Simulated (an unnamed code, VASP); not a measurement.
# Cross-check of MgBr2 between VASP and the unnamed code

Aim: how closely do two programs agree when they are given the same cell, functional and k mesh? Other levels of theory on this material are compared in a session of their own.

Method: plane waves, with VASP 6.6.1 beside it; single point at LDA and single point at RPBE, in the unnamed code.

**1. The structure**

The cell holds 3 atoms: 2 Br and 1 Mg. Cell: a = 3.810 Å, b = 3.810 Å, c = 18.130 Å, α = 90.0°, β = 90.0°, γ = 120.0°. It derives from MgBr2. As first built, before any earlier steps moved the atoms (in the runner's words): kind sheets cut from a layered crystal; sheets 1. Vacuum lies along c.

**2. VASP: single point, LDA**

With cell and atoms fixed, the geometry can't cause a difference; cores, projectors, grids and the points listed under the comparison can.

Lines of VASP's logs that name or quote its potential files are left out.

Contents of INCAR:

```
SYSTEM = MgBr2
PREC = Normal
ENCUT = 350
EDIFF = 1E-06
NELM = 120
ISMEAR = 0
SIGMA = 0.05
LREAL = .FALSE.
ALGO = Normal
GGA = CA
NBANDS = 14
LORBIT = 11
LWAVE = .FALSE.
LCHARG = .FALSE.
KPAR = 4
IDIPOL = 3
LDIPOL = .TRUE.
DIPOL = 0.5 0.5 0.5
LVHAR = .TRUE.
LVACPOTAV = .TRUE.
```

Contents of POSCAR:

```
MgBr2
1.0
    3.8100000000      0.0000000000      0.0000000000
   -1.9050000000      3.2995567880      0.0000000000
    0.0000000000      0.0000000000     18.1300000000
Br Mg
2 1
Direct
    0.3333333330      0.6666666670      0.5863210150
    0.6666666670      0.3333333330      0.4136789850
    0.0000000000      0.0000000000      0.5000000000
```

Contents of KPOINTS:

```
Automatic mesh
0
Gamma
9 9 1
0 0 0
```

PAW data sets: Br and Mg (PBE family, release 64).

Started as:

```
$ mpirun -np 4 vasp_std
```

Numbers of over 12 decimals in the logs are rounded to 6 here.

What it wrote:

```text
[banner, memory and clock lines left out]
running    4 mpi-ranks, on    1 nodes
 distrk:  each k-point on    1 cores,    4 groups
 distr:  one band on    1 cores,    1 groups

 POSCAR found type information on POSCAR BrMg
 POSCAR found :  2 types and       3 ions
|                                                                             |
|               ----> ADVICE to this user running VASP <----                  |
|                                                                             |
|     You enforced a specific xc type in the INCAR file but a different       |
|     [... a line on the potential file left out ...]
|     I HOPE YOU KNOW WHAT YOU ARE DOING!                                     |
|                                                                             |

 LDA part: xc-table for (Slater(with rela. corr.)+CA(PZ))
 , standard interpolation
 POSCAR, INCAR and KPOINTS ok, starting setup
 FFT: planning ... GRIDC
 FFT: planning ... GRID_SOFT
 FFT: planning ... GRID
 WAVECAR not read
 entering main loop
       N       E                     dE             d eps       ncg     rms          rms(c)
DAV:   1     0.105956057665E+03    0.10596E+03   -0.42154E+03   336   0.598E+02
DAV:   2     0.342513147531E+01   -0.10253E+03   -0.94757E+02   564   0.135E+02
DAV:   3    -0.104723132349E+02   -0.13897E+02   -0.13821E+02   438   0.605E+01
DAV:   4    -0.107671477417E+02   -0.29483E+00   -0.29454E+00   444   0.107E+01
DAV:   5    -0.107714326485E+02   -0.42849E-02   -0.42845E-02   456   0.124E+00    0.401E+00
DAV:   6    -0.105614822128E+02    0.20995E+00   -0.26036E-01   456   0.257E+00    0.236E+00
DAV:   7    -0.105242474977E+02    0.37235E-01   -0.14213E-01   474   0.186E+00    0.675E-01
DAV:   8    -0.105208083350E+02    0.34392E-02   -0.12908E-02   390   0.624E-01    0.517E-02
DAV:   9    -0.105207876554E+02    0.20680E-04   -0.52934E-04   438   0.160E-01    0.567E-02
DAV:  10    -0.105207963011E+02   -0.86457E-05   -0.28366E-05   432   0.315E-02    0.376E-02
DAV:  11    -0.105208347439E+02   -0.38443E-04   -0.12899E-05   402   0.195E-02    0.253E-02
DAV:  12    -0.105208601102E+02   -0.25366E-04   -0.33550E-06   432   0.106E-02    0.674E-03
DAV:  13    -0.105208996698E+02   -0.39560E-04   -0.56059E-06   450   0.997E-03    0.576E-03
DAV:  14    -0.105209190062E+02   -0.19336E-04   -0.20447E-06   436   0.562E-03    0.694E-03
DAV:  15    -0.105209254557E+02   -0.64495E-05   -0.25738E-07   362   0.272E-03    0.373E-03
DAV:  16    -0.105209312721E+02   -0.58164E-05   -0.26068E-07   336   0.301E-03    0.719E-04
DAV:  17    -0.105209348250E+02   -0.35529E-05   -0.80518E-08   336   0.158E-03    0.156E-03
DAV:  18    -0.105209361243E+02   -0.12993E-05   -0.21906E-08   324   0.737E-04    0.139E-03
DAV:  19    -0.105209364199E+02   -0.29561E-06   -0.10287E-08   324   0.539E-04
|                                                                             |
|           W    W    AA    RRRRR   N    N  II  N    N   GGGG   !!!           |
|           W    W   A  A   R    R  NN   N  II  NN   N  G    G  !!!           |
|           W    W  A    A  R    R  N N  N  II  N N  N  G       !!!           |
|           W WW W  AAAAAA  RRRRR   N  N N  II  N  N N  G  GGG   !            |
|           WW  WW  A    A  R   R   N   NN  II  N   NN  G    G                |
|           W    W  A    A  R    R  N    N  II  N    N   GGGG   !!!           |
|                                                                             |
|     Did not find any points to average over, which means that no vacuum     |
|     field-free region was found. Please increase the size of  your cell     |
|     in the dimension of the dipole correction to obtain accurate            |
|     workfunction values.                                                    |
|                                                                             |

   1 F= -.10520936E+02 E0= -.10520936E+02  d E =-.707402E-13
```

OUTCAR, selected parts (step 2):

```text
ion  position               nearest neighbor table
   1  0.333  0.667  0.586-   3 2.70   3 2.70   3 2.70
   2  0.667  0.333  0.414-   3 2.70   3 2.70   3 2.70
   3  0.000  0.000  0.500-   1 2.70   2 2.70   1 2.70   2 2.70   2 2.70   1 2.70

  LATTYP: Found a hexagonal cell.
 ALAT       =     3.8100000000
 C/A-ratio  =     4.7585301837

 Subroutine GETGRP returns: Found 12 space group operations
 (whereof 12 operations were pure point group operations)

The static configuration has the point symmetry D_3d.

 Found     12 irreducible k-points:

   k-points           NKPTS =     12   k-points in BZ     NKDIM =     12   number of bands    NBANDS=     14

   dimension x,y,z NGX =    18 NGY =   18 NGZ =   84
   dimension x,y,z NGXF=    36 NGYF=   36 NGZF=  168

   ENCUT  =  350.0 eV  25.72 Ry    5.07 a.u.   5.81  5.81 27.66*2*pi/ulx,y,z

   NELECT =      16.0000    total number of electrons

 k-points in reciprocal lattice and weights: Automatic mesh
   0.00000000  0.00000000  0.00000000       0.012
   0.11111111  0.00000000  0.00000000       0.074
   0.22222222  0.00000000  0.00000000       0.074
   0.33333333  0.00000000  0.00000000       0.074
   0.44444444  0.00000000  0.00000000       0.074
   0.11111111  0.11111111  0.00000000       0.074
   0.22222222  0.11111111  0.00000000       0.148
   0.33333333  0.11111111  0.00000000       0.148
   0.44444444  0.11111111  0.00000000       0.074
   0.22222222  0.22222222  0.00000000       0.074
   0.33333333  0.22222222  0.00000000       0.148
   0.33333333  0.33333333  0.00000000       0.025

 dipolmoment           0.000000      0.000000     -0.000000 electrons x Angstroem

 average (electrostatic) potential at core
       1 -68.5318       2 -68.5318       3 -44.2614

 E-fermi :  -4.6325

 k-point     1 :       0.0000    0.0000    0.0000
  band No.  band energies     occupation
    ...
      4      -5.5803      2.00000
      5      -5.1471      2.00000
      6      -5.1471      2.00000
      7      -4.8724      2.00000
      8      -4.8724      2.00000
      9      -0.3861      0.00000
     10       0.9096      0.00000
     11       2.3520      0.00000
     12       2.3576      0.00000
     13       3.3686      0.00000
    ...

 k-point     2 :       0.1111    0.0000    0.0000
  band No.  band energies     occupation
    ...
      4      -5.7626      2.00000
      5      -5.4031      2.00000
      6      -5.2670      2.00000
      7      -5.2655      2.00000
      8      -4.9186      2.00000
      9       0.0786      0.00000
     10       1.4107      0.00000
     11       2.4516      0.00000
     12       2.4602      0.00000
     13       3.2458      0.00000
    ...

 k-point     3 :       0.2222    0.0000    0.0000
  band No.  band energies     occupation
    ...
      4      -6.5948      2.00000
      5      -6.0036      2.00000
      6      -5.5197      2.00000
      7      -5.4349      2.00000
      8      -5.0569      2.00000
      9       0.8102      0.00000
     10       1.7373      0.00000
     11       2.5908      0.00000
     12       2.8410      0.00000
     13       3.3945      0.00000
    ...

  Total       -1.1843496     -1.1843496     -1.6087157      0.0000000      0.0000000      0.0000000
  in kB       -8.3255346     -8.3255346    -11.3086691      0.0000000      0.0000000      0.0000000
  external PRESSURE =      -9.3199127 kB  Pullay stress =       0.0000000 kB

  energy-cutoff  :      350.00
  volume of cell :      227.92
      direct lattice vectors                 reciprocal lattice vectors
     3.810000000  0.000000000  0.000000000     0.262467192  0.151535504  0.000000000
    -1.905000000  3.299556788  0.000000000     0.000000000  0.303071007  0.000000000
     0.000000000  0.000000000 18.130000000     0.000000000  0.000000000  0.055157198

 POSITION                                       TOTAL-FORCE (eV/Angst)
 -----------------------------------------------------------------------------------
     -0.00000      2.19970     10.63000        -0.000000      0.000000     -0.505343
      1.90500      1.09985      7.50000         0.000000      0.000000      0.505343
      0.00000      0.00000      9.06500         0.000000      0.000000      0.000000
 -----------------------------------------------------------------------------------
    total drift:                               -0.000000      0.000000     -0.000000

  FREE ENERGIE OF THE ION-ELECTRON SYSTEM (eV)
  ---------------------------------------------------
  free  energy   TOTEN  =       -10.5209364199 eV

  energy  without entropy=      -10.5209364199  energy(sigma->0) =      -10.52093642

 vacuum level on the upper side and lower side of the slab         2.593         2.593

 total charge
# of ion       s       p       d       tot
------------------------------------------
    1        1.601   3.243   0.011   4.855
    2        1.601   3.243   0.011   4.855
    3        0.136   0.119   0.035   0.290
--------------------------------------------------
tot          3.339   6.604   0.057  10.000

[... 3 further parts left out ...]
```

The PAW data sets were made with PBE, though LDA sets exist; this is a small mismatch.

**3. The unnamed code: single point, LDA**

The unnamed code runs on its default PAW (the set named soft_2) files.

The same cell, functional (in two slightly different forms), mesh and smearing now go to the unnamed code, which takes its cutoff from its data sets.

Contents of input.yaml:

```yaml
crystal:
  lattice:
    - [3.81, 0.0, 0.0]
    - [-1.905, 3.299556788, 0.0]
    - [0.0, 0.0, 18.13]
  atoms:
    - { symbol: Br, position: [0.333333333, 0.666666667, 0.586321015] }
    - { symbol: Br, position: [0.666666667, 0.333333333, 0.413678985] }
    - { symbol: Mg, position: [0.0, 0.0, 0.5] }
hamiltonian:
  xc: lda
  pseudopotentials: { kind: paw }
kpoints:
  mp_grid: { grid: [9, 9, 1] }
scf:
  occupations: { method: gaussian, width: 0.05 }
  n_extra_bands: 4
efield:
  axis: 3
  dipole_correction: true
  ramp_width: 0.04
output:
  forces: true
  eigenvalues: true
```

Started as:

```
$ dft run input.yaml --threads 2 --pin off --max-ram 4608MiB --backend cpu --events-out ev --progress --plain --runs-dir out
```

What it wrote:

```text
scf.n_extra_bands = 4 over 12 filled bands (N_el = 24.0): the run solves 16 bands
Engine: dft, x86_64-unknown-linux-gnu
Pseudopotentials: kind: paw
Pseudopotential: Br, paw, valence charge 7, recommended cutoff 420 eV (normal), Br.paw
Pseudopotential: Mg, paw, valence charge 10, recommended cutoff 420 eV (normal), Mg.paw
Functional definition: SPW92
  exchange = slater_x
  correlation = pw_c
Crystal: 3 atoms, lattice volume = 227.918 Å³
Basis set: ecut = 420 eV, 4429 PW (Γ)
Bands: 16, of which v1, the nominal top of the filled ones, is band 12 counted from 1 (11 counted from 0)
Symmetry: 6 space group operations
k-points: 12 of 81 (time reversal used)
Non-local potential: Br, projectors of the file, l = 0: 2, l = 1: 2, l = 2: 2
Non-local potential: Mg, projectors of the file, l = 0: 3, l = 1: 2, l = 2: 1
PAW form: soft (Blöchl's): semilocal exchange-correlation on the pseudo side does not see the compensation charge
PAW frozen core: Br, regenerated for the run's functional, and the local potential with it (the file was generated under x = pbe(κ = 0.804, μ = 0.219515), c = pbe(β = 0.066725))
PAW frozen core: Mg, regenerated for the run's functional, and the local potential with it (the file was generated under x = pbe(κ = 0.804, μ = 0.219515), c = pbe(β = 0.066725))
PAW one-centre angular grid: Br, 110 points (default); XC on 64 Gauss nodes
PAW one-centre angular grid: Mg, 110 points (default); XC on 64 Gauss nodes
Initial density: superposition of atomic densities (neutral atoms: chi_scale 0, normalization atom), corrected by the library's trained network
Initial wavefunctions: pseudopotential atomic-orbital guess
Functional: x = slater, c = lda
SCF iter   1: F=—  HF=-7293.715343 eV  |F-HF|=—  |Δ(HF+E_count)|=         —  Δρ=2.95e-3  dr2=8.85e-3  ethr=1.77e-3  p=0.000 e·Å  D=2.60e-14 V/Å  ΔV_dip=-0.00 eV  dr2_dipole=1.44e-7  V_vac-E_F(+/−)=5.19/5.19 eV  ⟨swp⟩=11.2  Hψ=1502  notcnv=0
efield: sawtooth ramp at fractional position 0.9800 (placed from the atoms, in the widest stretch of the axis that holds none; the zero of the levels goes with the place), width 0.0400; the density the first Hamiltonian is built on has a dipole p = 0.000 e·Å; the dipole correction subtracts the counter field D = 2.60e-14 V/Å, which shifts the + side's vacuum level by -0.00 eV against the − side's; the planar-averaged density in the ramp window peaks in size at 5.0e-6 e/Å³
preconditioner: auto → none  [insulator: Δε(μ)=4.463 eV  Ē_g=11.425 eV  σ=0.050 eV  W_gap=1.00  n_scr=10 (ndim 8)  ℏωp=9.8 eV  f_vac=0.630  D(μ)=0.00/eV (n_scr^D=0)  ε∞_Penn≈1.7]
SCF iter   2: F=—  HF=-7293.711129 eV  |F-HF|=—  |Δ(HF+E_count)|=   4.21e-3  Δρ=1.20e-3  dr2=2.60e-3  ethr=3.69e-5  p=0.000 e·Å  D=2.39e-4 V/Å  ΔV_dip=-0.00 eV  dr2_dipole=5.83e-7  V_vac-E_F(+/−)=5.22/5.22 eV  ⟨swp⟩=2.0  Hψ=476  notcnv=0
SCF iter   3: F=—  HF=-7293.711130 eV  |F-HF|=—  |Δ(HF+E_count)|=   1.26e-6  Δρ=5.05e-4  dr2=2.28e-3  ethr=1.08e-5  p=-0.001 e·Å  D=-6.94e-4 V/Å  ΔV_dip=0.01 eV  dr2_dipole=5.60e-6  V_vac-E_F(+/−)=5.20/5.19 eV  ⟨swp⟩=2.5  Hψ=342  notcnv=0
SCF iter   4: F=—  HF=-7293.710497 eV  |F-HF|=—  |Δ(HF+E_count)|=   6.34e-4  Δρ=1.53e-4  dr2=3.01e-5  ethr=9.51e-6  p=0.000 e·Å  D=1.87e-4 V/Å  ΔV_dip=-0.00 eV  dr2_dipole=4.21e-7  V_vac-E_F(+/−)=5.23/5.23 eV  ⟨swp⟩=2.0  Hψ=251  notcnv=0
SCF iter   5: F=—  HF=-7293.710480 eV  |F-HF|=—  |Δ(HF+E_count)|=   1.68e-5  Δρ=3.50e-5  dr2=7.90e-6  ethr=1.26e-7  p=-0.001 e·Å  D=-4.20e-4 V/Å  ΔV_dip=0.01 eV  dr2_dipole=2.21e-6  V_vac-E_F(+/−)=5.24/5.23 eV  ⟨swp⟩=2.0  Hψ=285  notcnv=0
SCF iter   6: F=—  HF=-7293.710479 eV  |F-HF|=—  |Δ(HF+E_count)|=   6.42e-7  Δρ=2.00e-5  dr2=3.69e-6  ethr=3.29e-8  p=0.000 e·Å  D=3.11e-4 V/Å  ΔV_dip=-0.01 eV  dr2_dipole=1.18e-6  V_vac-E_F(+/−)=5.23/5.24 eV  ⟨swp⟩=2.0  Hψ=262  notcnv=0
SCF iter   7: F=—  HF=-7293.710478 eV  |F-HF|=—  |Δ(HF+E_count)|=   8.39e-7  Δρ=7.81e-6  dr2=4.00e-7  ethr=1.54e-8  p=0.000 e·Å  D=9.83e-5 V/Å  ΔV_dip=-0.00 eV  dr2_dipole=1.16e-7  V_vac-E_F(+/−)=5.23/5.23 eV  ⟨swp⟩=1.8  Hψ=222  notcnv=0
SCF iter   8: F=-7293.710478 eV  HF=-7293.710478 eV  |F-HF|=1.19e-8  |Δ(HF+E_count)|=   7.88e-8  Δρ=1.95e-6  dr2=1.36e-8  ethr=4.17e-10  p=0.000 e·Å  D=1.64e-5 V/Å  ΔV_dip=-0.00 eV  dr2_dipole=3.70e-9  V_vac-E_F(+/−)=5.23/5.23 eV  ⟨swp⟩=8.6  Hψ=1050  notcnv=0
SCF 1 converged in 8 iterations: F = -7293.710478 eV  dr2 = 1.36e-8
  greatest PAW one-centre occupation: 1.000 electrons in one spin orbital (limit 2), on the Mg atom at site 2 (counted from 0), in its partial waves of l = 0
SCF converged after 8 iterations
Free energy (F): -7293.710478 eV
Harris-Foulkes:  -7293.710478 eV  (|F-HF|=1.19e-8)
Internal energy: -7293.710478 eV  (E = F + TS)
E sigma→0 (E₀):  -7293.710478 eV
Fermi energy:    -1.781237 eV
Dipole field:    D = -0.000060 V/Å  (p = -0.000076 e·Å, saw-weighted, corrected)
Work function:   Φ+ = 5.2335 eV   Φ− = 5.2324 eV
Levels:          The Fermi level and band energies are counted from a zero that moves with the ramp; work functions are not
--- Per-component energies (eV) ---
  E_band       = -559.947872
  E_kinetic    = 344.357797
  E_local      = -9142.229839  (includes V_loc(G=0)·N_el)
  E_nonlocal   = 239.782898
  E_hartree    = 4149.921641
  E_xc         = -551.616609
  E_vxc        = -247.607800  (∫ρ·V_xc dr)
  E_paw        = -4593.230673  (= ΣΔE_a)
  E_vpaw       = -54.093967  (= ΣTr[D̂ρ^β])
  E_aug_tail   = -0.000004  (compensation charges beyond the density's cutoff)
  E_efield     = 0.000000  (sawtooth field / dipole correction)
  E_vefield    = 0.000000  (∫n·V_field dr)
  E_ewald      = 2258.740809
  E_core_change = 0.563502  (= ΣΔE_core)
  E_smearing   = -0.000000  (= −TS)
  E_closure    = -0.000000  (closes the sum)
  Σ components = -7293.710478   (vs F -7293.710478, Δ=0.00e0)
--- Forces (eV/Å), atoms counted from 1 ---
  atom   1  Br    -0.00000000     0.00000000    -0.51504124
  atom   2  Br     0.00000000    -0.00000000     0.51519676
  atom   3  Mg    -0.00000000     0.00000000    -0.00012367
  max |Σ_I F_I| component: 3.19e-5 eV/Å
--- Band table (eV; the first three rows and the last of 12) ---
  k-point 0: bands = [... 8 lower, -4.2891, -4.2891, -4.0164, -4.0164, 0.4536, 1.7654, 3.1996, 3.2146]
  k-point 1: bands = [... 8 lower, -4.5442, -4.4093, -4.4068, -4.0624, 0.9178, 2.2657, 3.3030, 3.3180]
  k-point 2: bands = [... 8 lower, -5.1421, -4.6596, -4.5759, -4.1998, 1.6507, 2.5985, 3.4573, 3.6951]
  k-point 11: bands = [... 8 lower, -6.4008, -5.8716, -4.8029, -4.8028, 1.9460, 3.6216, 3.6217, 5.4959]
```

Elapsed: 2 s, on 2 threads of Intel Xeon at 2.60GHz (Ice Lake), shared host; peak memory 0.43 GiB; 3.8 s of CPU time.

In the SCF lines HF is the Harris–Foulkes energy and dr2 the Hartree energy of the density residual, in eV; the loop may stop once dr2 is under the threshold and the program's other checks hold. Hψ counts applications of the Hamiltonian.

**4. Comparison**

Known differences besides the potentials themselves: the two LDA forms differ slightly; the data sets hold 24 valence electrons in the unnamed code (default PAW (the set named soft_2) files) and 16 in VASP; the cutoff is 420 eV in the unnamed code and 350 eV in VASP (PREC = Normal); the unnamed code makes its cores anew for this functional, VASP keeps those of its PBE data sets; VASP's log shows a relativistic correction to its local exchange, the unnamed code's none. Total energies have different zeros and are not compared.

The two programs side by side:

| quantity | unnamed code | VASP | difference |
| --- | --- | --- | --- |
| gap on the k mesh (eV) | 4.470 | 4.486 | -0.016 |

Forces (eV/Å; atoms numbered as in POSCAR):

| atom | unnamed code x, y, z | VASP x, y, z |
| --- | --- | --- |
| Br1 | 0.000, 0.000, -0.515 | 0.000, 0.000, -0.505 |
| Br2 | 0.000, 0.000, 0.515 | 0.000, 0.000, 0.505 |
| Mg3 | 0.000, 0.000, 0.000 | 0.000, 0.000, 0.000 |

The forces differ by 4.6 meV/Å r.m.s., which is 1.9 % of the r.m.s. force of 0.24 eV/Å (both taken over all components). A gap on the mesh is an upper bound, since the band edges may lie between its points.

[end of part 1 of 2]

[Lines on the potential files, build, host, timing and source positions are cut from VASP's logs without a mark.]

[Logs are printed without paths, hosts, clocks, repeated set-up lines and the standing remarks that a program may print on its own settings, such as how far it seeks lower states.]

[Hosts, paths, dates, database ids (printed as entryN), source tags and the programs' standing remarks are cut or masked in the printed files.]

[VASP's PBE data sets in a run with another functional are called a small mismatch above; for pressures it isn't always small: they can move by 1 GPa and more.]
